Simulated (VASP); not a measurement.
# YbS (Fm-3m) in VASP: a series of runs

YbS is run at these levels: PBEsol; tasks: single point.

Everything below comes from runs of VASP 6.6.1. Logs are shortened: lines on timing, memory, paths and dates and some standing lists are left out, and cuts for length are marked.

### 1 The cell of the first run

Symmetry: Fm-3m, No. 225, cubic system. Conventional cell: a = 5.390 Å, b = 5.390 Å, c = 5.390 Å, α = 90.00°, β = 90.00°, γ = 90.00°. Yb (site symmetry m-3m) has 6 S at 2.70 Å within 3.6 Å. S (site symmetry m-3m) has 6 Yb at 2.70 Å within 3.6 Å.

### 2 Single point, PBEsol (volume scaled by 0.960)

INCAR

```
SYSTEM = YbS
  PREC = Accurate
  ENCUT = 520
  EDIFF = 1E-6
  ISMEAR = 0
  SIGMA = 0.05
  LREAL = .FALSE.
  LASPH = .TRUE.
  NELM = 60
  ALGO = Normal
  ISIF = 2
  LWAVE = .FALSE.
  LCHARG = .TRUE.
  GGA = PS
  LELF = .TRUE.
  LVHAR = .TRUE.
  NBANDS = 22
```

KPOINTS

```
Automatic mesh
0
G
  10 10 10
  0 0 0
```

POSCAR

```
YbS
1.0
    0.0000000000      2.6950263969      2.6950263969
    2.6950263969      0.0000000000      2.6950263969
    2.6950263969      2.6950263969      0.0000000000
Yb S
1 1
Direct
    0.5000000000      0.5000000000      0.5000000000
    0.0000000000      0.0000000000      0.0000000000
```

Potentials or basis: VASP PAW PBE potentials, release 64 (Yb, S).

Started as:

```bash
$ cat potpaw_PBE.64/Yb/POTCAR potpaw_PBE.64/S/POTCAR > POTCAR
$ mpirun -np 1 vasp_std > vasp.out
```

OUTCAR:

```text
SYSTEM = YbS
   PREC = Accurate
   ENCUT = 520
   EDIFF = 1E-6
   ISMEAR = 0
   LREAL = .FALSE.
   LASPH = .TRUE.
   NELM = 60
   ISIF = 2
   GGA = PS

 ion  position               nearest neighbor table
   1  0.500  0.500  0.500-   2 2.70   2 2.70   2 2.70   2 2.70   2 2.70   2 2.70
   2  0.000  0.000  0.000-   1 2.70   1 2.70   1 2.70   1 2.70   1 2.70   1 2.70

  LATTYP: Found a face centered cubic cell.
 ALAT       =     5.3900527938

  Lattice vectors:

 A1 = (   0.0000000000,   2.6950263969,   2.6950263969)
 A2 = (   2.6950263969,   0.0000000000,   2.6950263969)
 A3 = (   2.6950263969,   2.6950263969,   0.0000000000)

Analysis of symmetry for initial positions (statically):
=====================================================================
 Subroutine PRICEL returns:
 Original cell was already a primitive cell.

 Routine SETGRP: Setting up the symmetry group for a
 face centered cubic supercell.

 Subroutine GETGRP returns: Found 48 space group operations
 (whereof 48 operations were pure point group operations)
 out of a pool of 48 trial point group operations.

The static configuration has the point symmetry O_h .

Analysis of symmetry for dynamics (positions and initial velocities):
=====================================================================
 Subroutine PRICEL returns:
 Original cell was already a primitive cell.

 Routine SETGRP: Setting up the symmetry group for a
 face centered cubic supercell.

 Subroutine GETGRP returns: Found 48 space group operations
 (whereof 48 operations were pure point group operations)
 out of a pool of 48 trial point group operations.

The dynamic configuration has the point symmetry O_h .

 Subroutine INISYM returns: Found 48 space group operations
 (whereof 48 operations are pure point group operations),
 and found     1 'primitive' translations

----------------------------------------------------------------------------------------

                                     Primitive cell

  volume of cell :      39.1489

  direct lattice vectors                    reciprocal lattice vectors
     0.000000000  2.695026397  2.695026397    -0.185526940  0.185526940  0.185526940
     2.695026397  0.000000000  2.695026397     0.185526940 -0.185526940  0.185526940
     2.695026397  2.695026397  0.000000000     0.185526940  0.185526940 -0.185526940

  length of vectors
     3.811342881  3.811342881  3.811342881     0.321342086  0.321342086  0.321342086

  position of ions in fractional coordinates (direct lattice)
     0.500000000  0.500000000  0.500000000
     0.000000000  0.000000000  0.000000000

  ion indices of the primitive-cell ions
   primitive index   ion index
                 1           1
                 2           2

----------------------------------------------------------------------------------------

 KPOINTS: Automatic mesh

Automatic generation of k-mesh.
 Grid dimensions read from file:
 generate k-points for:   10   10   10

 Generating k-lattice:

  Cartesian coordinates                     Fractional coordinates (reciprocal lattice)
    -0.018552694  0.018552694  0.018552694     0.100000000  0.000000000  0.000000000
     0.018552694 -0.018552694  0.018552694     0.000000000  0.100000000  0.000000000
     0.018552694  0.018552694 -0.018552694     0.000000000  0.000000000  0.100000000

  Length of vectors
     0.032134209  0.032134209  0.032134209

  Shift w.r.t. Gamma in fractional coordinates (k-lattice)
     0.000000000  0.000000000  0.000000000

 Subroutine IBZKPT returns following result:
 ===========================================

 Found     47 irreducible k-points:

 Following reciprocal coordinates:
            Coordinates               Weight
  0.000000  0.000000  0.000000      1.000000
  0.100000  0.000000  0.000000      8.000000
  0.200000  0.000000  0.000000      8.000000
  0.300000  0.000000  0.000000      8.000000
  0.400000  0.000000  0.000000      8.000000
  0.500000  0.000000  0.000000      4.000000
[... 16 lines left out ...]
  0.300000  0.300000  0.000000      6.000000
  0.400000  0.300000  0.000000     24.000000
 [... further k-points ...]
   k-points           NKPTS =     47   k-points in BZ     NKDIM =     47   number of bands    NBANDS=     22
   number of dos      NEDOS =    301   number of ions     NIONS =      2
   total plane-waves  NPLWV =  21952
   dimension x,y,z NGX =    28 NGY =   28 NGZ =   28
   dimension x,y,z NGXF=    56 NGYF=   56 NGZF=   56
   ions per type =               1   1
   NGX,Y,Z   is equivalent  to a cutoff of  12.21, 12.21, 12.21 a.u.
   NGXF,Y,Z  is equivalent  to a cutoff of  24.43, 24.43, 24.43 a.u.
 SYSTEM =  YbS
   PREC   = accura    normal or accurate (medium, high low for compatibility)
   ISTART =      0    job   : 0-new  1-cont  2-samecut
   ICHARG =      2    charge: 1-file 2-atom 10-const
   ISPIN  =      1    spin polarized calculation?
   LNONCOLLINEAR =      F non collinear calculations
   LSORBIT =      F    spin-orbit coupling
   LASPH  =      T    aspherical Exc in radial PAW
   ENCUT  =  520.0 eV  38.22 Ry    6.18 a.u.   7.09  7.09  7.09*2*pi/ulx,y,z
   NELM   =     60;   NELMIN=  2; NELMDL= -5     # of ELM steps
   EDIFF  = 0.1E-05   stopping-criterion for ELM
   LREAL  =      F    real-space projection
   EDIFFG = 0.1E-04   stopping-criterion for IOM
   NSW    =      0    number of steps for IOM
   IBRION =     -1    ionic relax: 0-MD 1-quasi-New 2-CG
   NFREE  =      0    steps in history (QN), initial steepest desc. (CG)
   ISIF   =      2    stress and relaxation
   ISYM   =      2    0-nonsym 1-usesym 2-fastsym
   POTIM  = 0.5000    time-step for ionic-motion
   TEBEG  =    0.0;   TEEND  =   0.0 temperature during run
   PSTRESS=    0.0 pullay stress
   NELECT =      30.0000    total number of electrons
   NUPDOWN=      -1.0000    fix difference up-down
   EMIN   =  10.00;   EMAX   =-10.00  energy-range for DOS
   EFERMI =   0.00;   METHOD = LEGACY
   ISMEAR =     0;   SIGMA  =   0.05  broadening in eV -4-tet -1-fermi 0-gaus
   EFERMI_NEDOS =   21; number of points for ismear=-14 and -15
   IALGO  =     38    algorithm
   IMIX   =      4    mixing-type and parameters
     AMIX     =   0.40;   BMIX     =  1.00
     AMIX_MAG =   1.60;   BMIX_MAG =  1.00
  volume/ion in A,a.u.               =      19.57       132.09
  Fermi-wavevector in a.u.,A,eV,Ry     =   1.498105  2.831008 30.535805  2.244318
  Thomas-Fermi vector in A             =   2.609907
   LORBIT       =      0    0 simple, 1 ext, 2 COOP (PROOUT), +10 PAW based schemes
   GGA     = PS    functional components
   LHFCALC =     F    Hartree Fock is set to
   AEXX    =    0.0000 exact exchange contribution
   IVDW    =     0    specifies the selected vdW correction
   LEPSILON=     F    determine dielectric tensor
   LRPA    =     F    only Hartree local field effects (RPA)
 non-spin polarized calculation
 Gauss-broadening in eV      SIGMA  =   0.05
  energy-cutoff  :      520.00
  volume of cell :       39.15
 maximum number of plane-waves:      1073
   NGX = 15   NGY = 15   NGZ = 15

 number of electron      29.9999993 magnetization

 Free energy of the ion-electron system (eV)
  ---------------------------------------------------
  ext. energy  EPLUGINS =         0.00000000
  ---------------------------------------------------
  free energy    TOTEN  =       -12.73202300 eV

  energy without entropy =      -12.73090581  energy(sigma->0) =      -12.73146441

 E-fermi :   5.1268     XC(G=0): -11.3343

 val. band max:        5.1114405191   @ k =   0.1000   0.0000   0.0000
 cond. band min:       5.1350420513   @ k =   0.1000   0.1000   0.0000
 fundamental gap:      0.0236015322
 Fermi energy:         5.1268486345

 k-point     1 :       0.0000    0.0000    0.0000
  band No.  band energies     occupation
      1     -46.2547      2.00000
      2     -18.5212      2.00000
      3     -18.5212      2.00000
      4     -18.5212      2.00000
      5      -9.3848      2.00000
      6       2.4037      2.00000
[... 14 lines left out ...]
     21       7.7342      0.00000
     22      13.6542      0.00000

 k-point     2 :       0.1000    0.0000    0.0000
  band No.  band energies     occupation
      1     -46.2534      2.00000
      2     -18.5645      2.00000
      3     -18.5243      2.00000
      4     -18.5243      2.00000
      5      -9.2536      2.00000
      6       1.8916      2.00000
[... 14 lines left out ...]
     21       8.2377      0.00000
     22      14.1997      0.00000

 k-point     3 :       0.2000    0.0000    0.0000
  band No.  band energies     occupation
      1     -46.2500      2.00000
      2     -18.6747      2.00000
      3     -18.5327      2.00000
      4     -18.5327      2.00000
      5      -8.8978      2.00000
      6       0.7982      2.00000
[... 14 lines left out ...]
     21       9.4673      0.00000
     22      15.5091      0.00000

 k-point     4 :       0.3000    0.0000    0.0000
  band No.  band energies     occupation
      1     -46.2459      2.00000
      2     -18.8048      2.00000
      3     -18.5429      2.00000
      4     -18.5429      2.00000
      5      -8.4238      2.00000
      6      -0.3139      2.00000
[... 14 lines left out ...]
     21      11.0252      0.00000
     22      15.0353      0.00000

 k-point     5 :       0.4000    0.0000    0.0000
  band No.  band energies     occupation
      1     -46.2426      2.00000
      2     -18.9057      2.00000
      3     -18.5511      2.00000
      4     -18.5511      2.00000
      5      -7.9981      2.00000
      6      -1.1356      2.00000
[... 417 lines left out ...]
 k-point    22 :      -0.2000    0.2000    0.0000
  band No.  band energies     occupation
      1     -46.2445      2.00000
      2     -18.7807      2.00000
      3     -18.6151      2.00000
      4     -18.5382      2.00000
      5      -8.3783      2.00000
      6      -0.3224      2.00000
[... 14 lines left out ...]
     21      12.4962      0.00000
     22      14.7395      0.00000

 k-point    23 :       0.3000    0.3000    0.0000
  band No.  band energies     occupation
      1     -46.2431      2.00000
      2     -18.7545      2.00000
      3     -18.6023      2.00000
      4     -18.6023      2.00000
      5      -8.5501      2.00000
      6      -0.0974      2.00000
[... 14 lines left out ...]
     21      13.2986      0.00000
     22      14.8443      0.00000

 k-point    24 :       0.4000    0.3000    0.0000
  band No.  band energies     occupation
      1     -46.2405      2.00000
      2     -18.7973      2.00000
      3     -18.6265      2.00000
      4     -18.6151      2.00000
      5      -8.4323      2.00000
      6      -0.0839      2.00000
[... 14 lines left out ...]
     21      12.2114      0.00000
     22      14.5324      0.00000

 [... further k-points ...]
[... 5 lines left out ...]
  --------------------------------------------------------------------------------------
  -------------------------------------------------------------------------------------
  Total        0.7852477      0.7852477      0.7852477     -0.0000000     -0.0000000      0.0000000
  in kB       32.1364699     32.1364699     32.1364699     -0.0000000     -0.0000000      0.0000000
  external PRESSURE =      32.1364699 kB  Pullay stress =       0.0000000 kB

 VOLUME and BASIS-vectors are now :
 -----------------------------------------------------------------------------
  energy-cutoff  :      520.00
  volume of cell :       39.15
      direct lattice vectors                 reciprocal lattice vectors
     0.000000000  2.695026397  2.695026397    -0.185526940  0.185526940  0.185526940
     2.695026397  0.000000000  2.695026397     0.185526940 -0.185526940  0.185526940
     2.695026397  2.695026397  0.000000000     0.185526940  0.185526940 -0.185526940

 POSITION                                       TOTAL-FORCE (eV/Angst)
 -----------------------------------------------------------------------------------
      2.69503      2.69503      2.69503        -0.000000      0.000000      0.000000
      0.00000      0.00000      0.00000         0.000000     -0.000000     -0.000000
 -----------------------------------------------------------------------------------
    total drift:                                0.000000      0.000000      0.000000

  FREE ENERGIE OF THE ION-ELECTRON SYSTEM (eV)
  ---------------------------------------------------
  free  energy   TOTEN  =       -12.7320229996 eV

  energy  without entropy=      -12.7309058149  energy(sigma->0) =      -12.73146441
```

It took 94 s on 1 thread of Intel Xeon Platinum 8259CL at 2.50GHz (Skylake/Cascade Lake), shared host; peak memory 0.19 GiB.

Results:

```
Free energy            : -12.7320 eV
Pressure               : 3.2 GPa
Band gap on the k mesh : zero (band 15 reaches 5.25 eV, above the bottom of band 16 at 5.04 eV)
```

Caveat: the PAW data sets were made with another functional, which shifts forces and pressure a little; spin-orbit coupling is left out, which moves the levels of the heavy elements; without U or exact exchange the f levels are misplaced, which can shift volumes. Spin polarisation is off, so any magnetic state and its effect on volume and gap are missing.

### 3 Single point, PBEsol (volume scaled by 0.980)

INCAR

```
SYSTEM = YbS
PREC     = Accurate       ! precision mode
ENCUT    = 520            ! plane-wave cutoff, eV
EDIFF    = 1E-7           ! SCF threshold, eV
ISMEAR   = 0              ! smearing method
SIGMA    = 0.05           ! smearing width, eV
LREAL    = .FALSE.        ! projectors in reciprocal space
LASPH    = .TRUE.         ! aspherical terms in the spheres
NELM     = 100            ! most SCF steps
ALGO     = Normal         ! electronic algorithm
ISIF     = 2              ! what is computed and relaxed
LWAVE    = .FALSE.        ! write WAVECAR
LCHARG   = .TRUE.         ! write CHGCAR
GGA      = PS             ! functional
LELF     = .TRUE.         ! ELF
LVHAR    = .TRUE.       
NBANDS   = 22             ! bands
```

KPOINTS

```
regular mesh
0
G
  10 10 10
  0 0 0
```

POSCAR

```
YbS
1.0
    0.0000000000      2.7136133732      2.7136133732
    2.7136133732      0.0000000000      2.7136133732
    2.7136133732      2.7136133732      0.0000000000
Yb S
1 1
Direct
    0.5000000000      0.5000000000      0.5000000000
    0.0000000000      0.0000000000      0.0000000000
```

Potentials or basis: VASP PAW PBE potentials, release 64 (Yb, S).

Started as:

```bash
$ cat potpaw_PBE.64/Yb/POTCAR potpaw_PBE.64/S/POTCAR > POTCAR
$ mpirun -np 1 vasp_std > vasp.out
```

Run time: 1.9 min. Hardware: 1 thread of Intel Xeon Platinum 8259CL at 2.50GHz (Skylake/Cascade Lake), shared host; peak memory 0.2 GiB.

It converged, with:

```
Free energy            : -12.7436 eV
Pressure               : 1.1 GPa
Band gap on the k mesh : zero (band 15 reaches 5.11 eV, above the bottom of band 16 at 4.91 eV)
```

Levels at points of the mesh, in eV from the Fermi level:
```csv
k point,band 13,band 14,band 15,band 16,band 17,band 18
"(0.00, 0.00, 0.00)",0.11,0.11,0.11,1.53,1.53,1.53
"(0.50, 0.00, 0.00)",-0.32,-0.26,-0.25,3.34,4.74,5.22
"(0.50, 0.50, 0.00)",-0.32,-0.26,-0.09,-0.09,3.42,4.11
```

Caveat: the PAW data sets were made with another functional, which shifts forces and pressure a little; spin-orbit coupling is left out, which moves the levels of the heavy elements; without U or exact exchange the f levels are misplaced, which can shift volumes. Spin polarisation is off, so any magnetic state and its effect on volume and gap are missing.
